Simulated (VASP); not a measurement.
# A slab model of a single sheet of TiBr2, part 2 of 3

Wanted: how a single sheet of TiBr2 relaxes, and what it costs to take an electron out.

VASP 6.6.1; PBEsol, no spin polarisation; plane waves and PAW (Br, Ti).

So far. Step 2 (Surface relaxation): The run ended after 5 ionic steps, 0.016 eV below its first step, once the forces on the free atoms met EDIFFG = -0.03.

## Step 3: Potential and states of the slab

A static run writes the electrostatic potential without exchange and correlation (LVHAR), which is flat in the vacuum and gives the level to count from. The dipole correction cancels the field that unlike faces would set up across the vacuum.

INCAR

```
SYSTEM = TiBr2
PREC = Normal
ENCUT = 300
EDIFF = 1E-06
NELM = 120
ISMEAR = 0
SIGMA = 0.05
LREAL = .FALSE.
ALGO = Fast
GGA = PS
NBANDS = 22
LASPH = .TRUE.
LORBIT = 11
LWAVE = .TRUE.
LCHARG = .TRUE.
IDIPOL = 3
LDIPOL = .TRUE.
DIPOL = 0.5 0.5 0.5
LVHAR = .TRUE.
LVACPOTAV = .TRUE.
LELF = .TRUE.
NEDOS = 1500
```

POSCAR

```
TiBr2
1.0
    3.6290000000      0.0000000000      0.0000000000
   -1.8145000000      3.1428061900      0.0000000000
    0.0000000000      0.0000000000     18.2460000000
Br Ti
2 1
Direct
    0.3333333330      0.6666666670      0.5863281032
    0.6666666670      0.3333333330      0.4136718968
    0.0000000000      0.0000000000      0.5000000000
```

KPOINTS

```
Automatic mesh
0
Gamma
9 9 1
0 0 0
```

KPOINTS_OPT

```
Line mode
14
Line-mode
Reciprocal
  0.00000000   0.00000000   0.00000000 GAMMA
  0.50000000   0.00000000   0.00000000 M

  0.50000000   0.00000000   0.00000000 M
  0.33333333   0.33333333   0.00000000 K

  0.33333333   0.33333333   0.00000000 K
  0.00000000   0.00000000   0.00000000 GAMMA
```

The projector-augmented-wave data sets are Br and Ti (PBE family, release 64).

Command:

```
$ mpirun -np 2 vasp_std
```

Output:

```text
[banner, memory and clock lines left out]
running    2 mpi-ranks, on    1 nodes
 distrk:  each k-point on    2 cores,    1 groups
 distr:  one band on    1 cores,    2 groups

 POSCAR found type information on POSCAR BrTi
 POSCAR found :  2 types and       3 ions
 [... a notice as in an earlier step ...]

 LDA part: xc-table for (Slater+PW92), standard interpolation
 POSCAR, INCAR and KPOINTS ok, starting setup
 FFT: planning ... GRIDC
 FFT: planning ... GRID_SOFT
 FFT: planning ... GRID
 WAVECAR not read
 entering main loop
       N       E                     dE             d eps       ncg     rms          rms(c)
DAV:   1     0.107725841374E+03    0.10773E+03   -0.44235E+03   528   0.392E+02
DAV:   2    -0.119233471364E+01   -0.10892E+03   -0.10182E+03   656   0.113E+02
DAV:   3    -0.159340781841E+02   -0.14742E+02   -0.14564E+02   686   0.479E+01
DAV:   4    -0.162068196820E+02   -0.27274E+00   -0.27260E+00   634   0.780E+00
DAV:   5    -0.162095445468E+02   -0.27249E-02   -0.27246E-02   716   0.752E-01    0.116E+01
RMM:   6    -0.152170290062E+02    0.99252E+00   -0.20834E+00   561   0.581E+00    0.450E+00
RMM:   7    -0.151340836317E+02    0.82945E-01   -0.30559E-01   580   0.213E+00    0.257E+00
RMM:   8    -0.151059816573E+02    0.28102E-01   -0.14890E-01   663   0.153E+00    0.314E-01
RMM:   9    -0.151059253742E+02    0.56283E-04   -0.20488E-02   672   0.734E-01    0.400E-01
RMM:  10    -0.151042867983E+02    0.16386E-02   -0.66543E-03   664   0.322E-01    0.702E-02
RMM:  11    -0.151049579485E+02   -0.67115E-03   -0.17155E-03   658   0.170E-01    0.132E-01
RMM:  12    -0.151046274341E+02    0.33051E-03   -0.76432E-04   664   0.113E-01    0.223E-02
RMM:  13    -0.151048177022E+02   -0.19027E-03   -0.29353E-04   704   0.520E-02    0.191E-02
RMM:  14    -0.151049219618E+02   -0.10426E-03   -0.62296E-05   714   0.312E-02    0.214E-02
RMM:  15    -0.151049711026E+02   -0.49141E-04   -0.18627E-05   722   0.185E-02    0.382E-03
RMM:  16    -0.151049888973E+02   -0.17795E-04   -0.82563E-06   696   0.919E-03    0.273E-03
RMM:  17    -0.151050467576E+02   -0.57860E-04   -0.21242E-06   656   0.455E-03    0.167E-03
RMM:  18    -0.151050871214E+02   -0.40364E-04   -0.14608E-06   629   0.311E-03    0.766E-04
RMM:  19    -0.151051061615E+02   -0.19040E-04   -0.70811E-07   596   0.225E-03    0.715E-04
RMM:  20    -0.151051115527E+02   -0.53912E-05   -0.23386E-07   568   0.149E-03    0.562E-04
RMM:  21    -0.151051123578E+02   -0.80517E-06   -0.32033E-08   496   0.828E-04
|                                                                             |
|           W    W    AA    RRRRR   N    N  II  N    N   GGGG   !!!           |
|           W    W   A  A   R    R  NN   N  II  NN   N  G    G  !!!           |
|           W    W  A    A  R    R  N N  N  II  N N  N  G       !!!           |
|           W WW W  AAAAAA  RRRRR   N  N N  II  N  N N  G  GGG   !            |
|           WW  WW  A    A  R   R   N   NN  II  N   NN  G    G                |
|           W    W  A    A  R    R  N    N  II  N    N   GGGG   !!!           |
|                                                                             |
|     Did not find any points to average over, which means that no vacuum     |
|     field-free region was found. Please increase the size of  your cell     |
|     in the dimension of the dipole correction to obtain accurate            |
|     workfunction values.                                                    |
|                                                                             |

   1 F= -.15105112E+02 E0= -.15102921E+02  d E =-.438363E-02
 Start KPOINTS_OPT (optional k-point list driver)
k-point batch [1-12\42]
       N       E                     dE             ncg
DAV:   1    -0.390589544137E+03   -0.23138E+04      528
DAV:   2    -0.156647616467E+04   -0.11759E+04      640
DAV:   3    -0.175088957993E+04   -0.18441E+03      636
DAV:   4    -0.175409351360E+04   -0.32039E+01      620
DAV:   5    -0.175412400652E+04   -0.30493E-01      680
DAV:   6    -0.175412448817E+04   -0.48166E-03      636
DAV:   7    -0.175412449833E+04   -0.10159E-04      676
DAV:   8    -0.175412449853E+04   -0.19504E-06      436
[...]
k-point batch [37-42\42]
       N       E                     dE             ncg
DAV:   1     0.199773240678E+04   -0.46982E+03      264
DAV:   2     0.143920621280E+04   -0.55853E+03      314
DAV:   3     0.134426296445E+04   -0.94943E+02      330
DAV:   4     0.134273568592E+04   -0.15273E+01      312
DAV:   5     0.134272235437E+04   -0.13332E-01      354
DAV:   6     0.134272214739E+04   -0.20698E-03      312
DAV:   7     0.134272214279E+04   -0.45921E-05      346
DAV:   8     0.134272214269E+04   -0.10357E-06      228
 writing wavefunctions
```

Wall time 18 s (2 MPI ranks of AMD EPYC 7R43, shared host); peak memory 0.24 GiB.

From OUTCAR (step 3):

```text
The static configuration has the point symmetry D_3d.

 Found     12 irreducible k-points:

   k-points           NKPTS =     12   k-points in BZ     NKDIM =     12   number of bands    NBANDS=     22

   NELECT =      18.0000    total number of electrons

 dipolmoment           0.000000      0.000000     -0.000000 electrons x Angstroem

 E-fermi :  -1.0589

 k-point     1 :       0.0000    0.0000    0.0000
  band No.  band energies     occupation
    ...
      7      -4.2792      2.00000
      8      -4.2792      2.00000
      9      -1.1734      1.99879
     10      -1.1734      1.99879
     11      -1.0916      1.64477
     12       0.4157      0.00000
     13       0.4157      0.00000
     14       1.2372      0.00000
     15       2.2450      0.00000
     16       2.6626      0.00000
    ...

 k-point     2 :       0.1111    0.0000    0.0000
  band No.  band energies     occupation
    ...
      5      -5.5238      2.00000
      6      -5.1728      2.00000
      7      -4.9030      2.00000
      8      -4.4572      2.00000
      9      -1.2498      2.00000
     10      -1.0066      0.13928
     11      -0.9300      0.00027
     12       0.1660      0.00000
     13       0.4025      0.00000
     14       1.6913      0.00000
    ...

  Total       -1.7938400     -1.7938400     -0.0376031     -0.0000000      0.0000000     -0.0000000
  in kB      -13.8109018    -13.8109018     -0.2895091     -0.0000000      0.0000000     -0.0000000
  external PRESSURE =      -9.3037709 kB  Pullay stress =       0.0000000 kB

 POSITION                                       TOTAL-FORCE (eV/Angst)
 -----------------------------------------------------------------------------------
     -0.00000      2.09520     10.69814        -0.000000     -0.000000     -0.007487
      1.81450      1.04760      7.54786         0.000000      0.000000      0.007487
      0.00000      0.00000      9.12300         0.000000     -0.000000      0.000000
 -----------------------------------------------------------------------------------
    total drift:                               -0.000000      0.000000     -0.000000

  FREE ENERGIE OF THE ION-ELECTRON SYSTEM (eV)
  ---------------------------------------------------
  free  energy   TOTEN  =       -15.1051123578 eV

  energy  without entropy=      -15.1007287293  energy(sigma->0) =      -15.10292054

 vacuum level on the upper side and lower side of the slab         2.665         2.665

[... 7 parts as in an earlier step ...]

[... 6 further parts left out ...]
```

The DOS at the Fermi level is high for the number of transition-metal atoms. It is one value on this mesh and may be a narrow spike; if it stands, a magnetic instability is possible, which a run without spin can't show.

Numbers from this step:

```yaml
electronic_cycles: 21
fermi_energy: -1.059 eV
dos_at_the_fermi_level: 3.891 states/eV/cell
vacuum_levels: 2.665, 2.665 eV
work_functions_of_the_upper_and_lower_face: 3.724, 3.724 eV
```

The electronic bands at the labelled points (eV, zero at the Fermi level; # counts the bands kept):

```
          point     #4     #5     #6     #7     #8     #9   #10   #11
              Γ  -4.42  -3.22  -3.22  -0.11  -0.11  -0.03  1.47  1.47
0.46 of the way  -4.51  -4.17  -3.79  -0.47   0.40   0.46  1.20  1.50
              M  -4.83  -4.68  -4.23  -0.90   0.80   1.03  1.72  2.11
0.54 of the way  -5.03  -4.89  -4.87  -0.28   0.70   0.84  1.49  1.99
              K  -5.31  -4.92  -4.92   0.47   0.48   0.48  1.67  1.67
0.54 of the way  -4.63  -4.30  -4.07  -0.08  -0.05   0.73  1.26  1.44
              Γ  -4.42  -3.22  -3.22  -0.11  -0.11  -0.03  1.47  1.47
```

Of the projections kept (Br, Ti), the largest for each band there; the rest of the weight can lie on other orbitals:

```
point       #4       #5       #6       #7       #8       #9      #10      #11
    Γ  Br 0.96  Br 0.96  Br 0.96  Ti 0.97  Ti 0.97  Ti 0.92  Ti 0.76  Ti 0.76
    M  Br 0.89  Br 0.72  Br 0.90  Ti 0.90  Ti 1.00  Ti 0.97  Ti 0.82  Ti 0.87
    K  Br 0.85  Br 0.79  Br 0.79  Ti 0.97  Ti 0.91  Ti 0.91  Ti 0.88  Ti 0.88
    Γ  Br 0.96  Br 0.96  Br 0.96  Ti 0.97  Ti 0.97  Ti 0.92  Ti 0.76  Ti 0.76
```

The density of states has structure finer than the step of the table below, so its rows give means over 1 eV, whole bins alone (the curve runs from -12.0 to 7.90 eV). Peaks (eV: height): total -6.2: 8.73, 5.5: 8.83, 7.4: 8.51, 7.7: 12.2; Br s 4.0: 0.150, 4.2: 0.23, 4.5: 0.163, 4.9: 0.180; Br p -6.2: 4.06, -5.1: 3.72, -4.5: 4.84, -4.2: 3.87; Br d 6.5: 0.658, 7.0: 0.893, 7.4: 0.960, 7.7: 1.02; Ti s 4.5: 0.911, 4.8: 0.609, 5.0: 0.578, 5.5: 0.584.

Means over bins of 0.076 eV. Table of density of states by energy, zero at the Fermi level; means over each step; values in states/eV/cell:

```
energy (eV)  total     Br s    Br p     Br d     Ti s     Ti p     Ti d
         -8      0        0       0        0        0        0        0
         -7   1.09  0.00974   0.475  0.00295    0.124  0.00650   0.0526
         -6   2.77   0.0272    1.30  0.00741    0.119    0.136    0.140
         -5   5.42   0.0177    2.93   0.0143   0.0311    0.162    0.600
         -4   2.50  0.00582    1.50  0.00592  0.00558   0.0996    0.148
         -3  0.190        0   0.130   3.0e-4        0  0.00556  0.00350
         -2      0        0       0        0        0        0        0
         -1  0.679   8.8e-4  0.0359   0.0185  0.00275   7.0e-4    0.483
          0   2.86  0.00161   0.153   0.0492  0.00514  0.00194     2.25
          1   4.23   0.0232   0.233   0.0614   0.0130  0.00406     3.49
          2   2.23   0.0360   0.220   0.0370  0.00433  0.00351     1.69
          3  0.320   0.0272  0.0171   6.9e-4   0.0248  0.00755  0.00734
          4   2.79   0.0981   0.141    0.144    0.211    0.216   0.0703
          5   3.39   0.0738   0.225    0.201    0.294    0.262   0.0972
          6   2.72   0.0193  0.0916    0.183   0.0620    0.273   0.0799
          7   5.14   0.0158   0.254    0.498   0.0960    0.693    0.316
```

Zero at the Fermi level. Table of planar average of the electrostatic potential by height:

```
height (Å)  planar average of the electrostatic potential (eV)
       0.0                                                3.73
       0.5                                                3.73
       1.0                                                3.73
       1.5                                                3.73
       2.0                                                3.73
       2.5                                                3.72
       3.0                                                3.72
       3.5                                                3.72
       4.0                                                3.72
       4.5                                                3.72
       5.0                                                3.71
       5.5                                                3.66
       6.0                                                3.38
       6.5                                                2.06
       7.0                                               -4.75
       7.5                                               -9.64
       8.0                                               -8.28
       8.5                                               -3.50
       9.0                                               -3.81
       9.5                                               -3.56
      10.0                                               -5.36
      10.5                                               -9.74
      11.0                                               -8.21
      11.5                                              -0.179
      12.0                                                2.97
      12.5                                                3.57
      13.0                                                3.69
      13.5                                                3.72
      14.0                                                3.72
      14.5                                                3.72
      15.0                                                3.72
      15.5                                                3.72
      16.0                                                3.73
      16.5                                                3.73
      17.0                                                3.73
      17.5                                                3.73
      18.0                                                3.73
```

Density of states in the PAW spheres, an atom over height of the layer and energy from the Fermi level.

Ten even steps from '0' (0.00 states/eV) to '9' (2.89 states/eV), each cell a mean:
```
090
090
050
020
000
000
000
000
000
000
000
101
414
636
424
212
101
323
111
000
000
000
```
Columns: height of the layer (Å) from 7.5 to 10.7; rows upwards: energy from the Fermi level (eV) from -7.9 to 0.5.

ELF in the ca plane at fractional y = 0.000, with atoms of Ti within 0.2 Å of it. It is the smooth field of the valence electrons, not physical close to the nuclei.

Ten even steps from '0' (0.00) to '9' (0.80), each cell a mean:
```
00000000000000000111000011100000000000000000
00000000000000012454100124431000000000000000
00000000000010147898521368885210000000000000
00000000003000268999732589997420020000000000
00000000000000258999622479997310000000000000
00000000000000024676310147763100000000000000
00000000000000001222100012210000000000000000
00000000000000000011000011100000000000000000
```
Columns run along c (18.2 Å), rows up along a (3.6 Å). Atoms in or near the plane, at fractional coordinates: Ti at (0.50, 0.00).

Electrostatic potential energy in the ca plane at fractional y = 0.000, with atoms of Ti within 0.2 Å of it. With pseudopotentials it is smooth inside the atoms' cores, unlike the true potential.

Ten even steps from '0' (-10 eV) to '9' (3 eV), each cell a mean:
```
99999999999999999973000016899999999999999999
99999999999999999875200036889999999999999999
99999999999999998655544555679999999999999999
99999999999999997544677754468999999999999999
99999999999999997545666664468999999999999999
99999999999999998766421356789999999999999999
99999999999999999874100026899999999999999999
99999999999999999973000016899999999999999999
```
Columns run along c (18.2 Å; values clipped at the 3rd and 97th percentile), rows up along a (3.6 Å). Atoms in or near the plane, at fractional coordinates: Ti at (0.50, 0.00).

Valence density in the ca plane at fractional y = 0.000, with atoms of Ti within 0.2 Å of it. It is the smooth field of the valence electrons, not physical close to the nuclei.

Ten steps, logarithmic in the rise over the least value, from '0' (0.0 e/Å³) to '9' (1.1 e/Å³), each cell a mean:
```
00000000000000012345799865432100000000000000
00000000000000123556677666543100000000000000
00000000000000135677655667764210000000000000
00000000000000246787655677765210000000000000
00000000000000135777655677764210000000000000
00000000000000124666666666653200000000000000
00000000000000013455688765432100000000000000
00000000000000012345799865431000000000000000
```
Columns run along c (18.2 Å), rows up along a (3.6 Å). Atoms in or near the plane, at fractional coordinates: Ti at (0.50, 0.00).

The map of layer states is cut here 0.5 eV above the Fermi level, so it leaves out the states above that.

The vacuum level lies 3.72 eV above the Fermi level at the upper face; both faces agree, as the slab has next to no dipole.

The program found no field-free point at its default tolerance, but its printed level agrees with the flat part of the planar average.

On this mesh the fine structure of the density of states is sampling noise, and high empty states may be cut by the number of bands.

(Continued in part 3 of 3.)

[Lines on the potential files, build, host, timing and source positions are cut from VASP's logs without a mark.]

[Logs are printed without paths, hosts, clocks, repeated set-up lines and the standing remarks that a program may print on its own settings, such as how far it seeks lower states.]

[Hosts, paths, dates, database ids (printed as entryN), source tags and the programs' standing remarks are cut or masked in the printed files.]

[Runs that stopped without an error message from VASP are left out.]

[In band tables of VASP the shares of atoms and orbitals are scaled to a sum of 1 inside the atoms' spheres.]
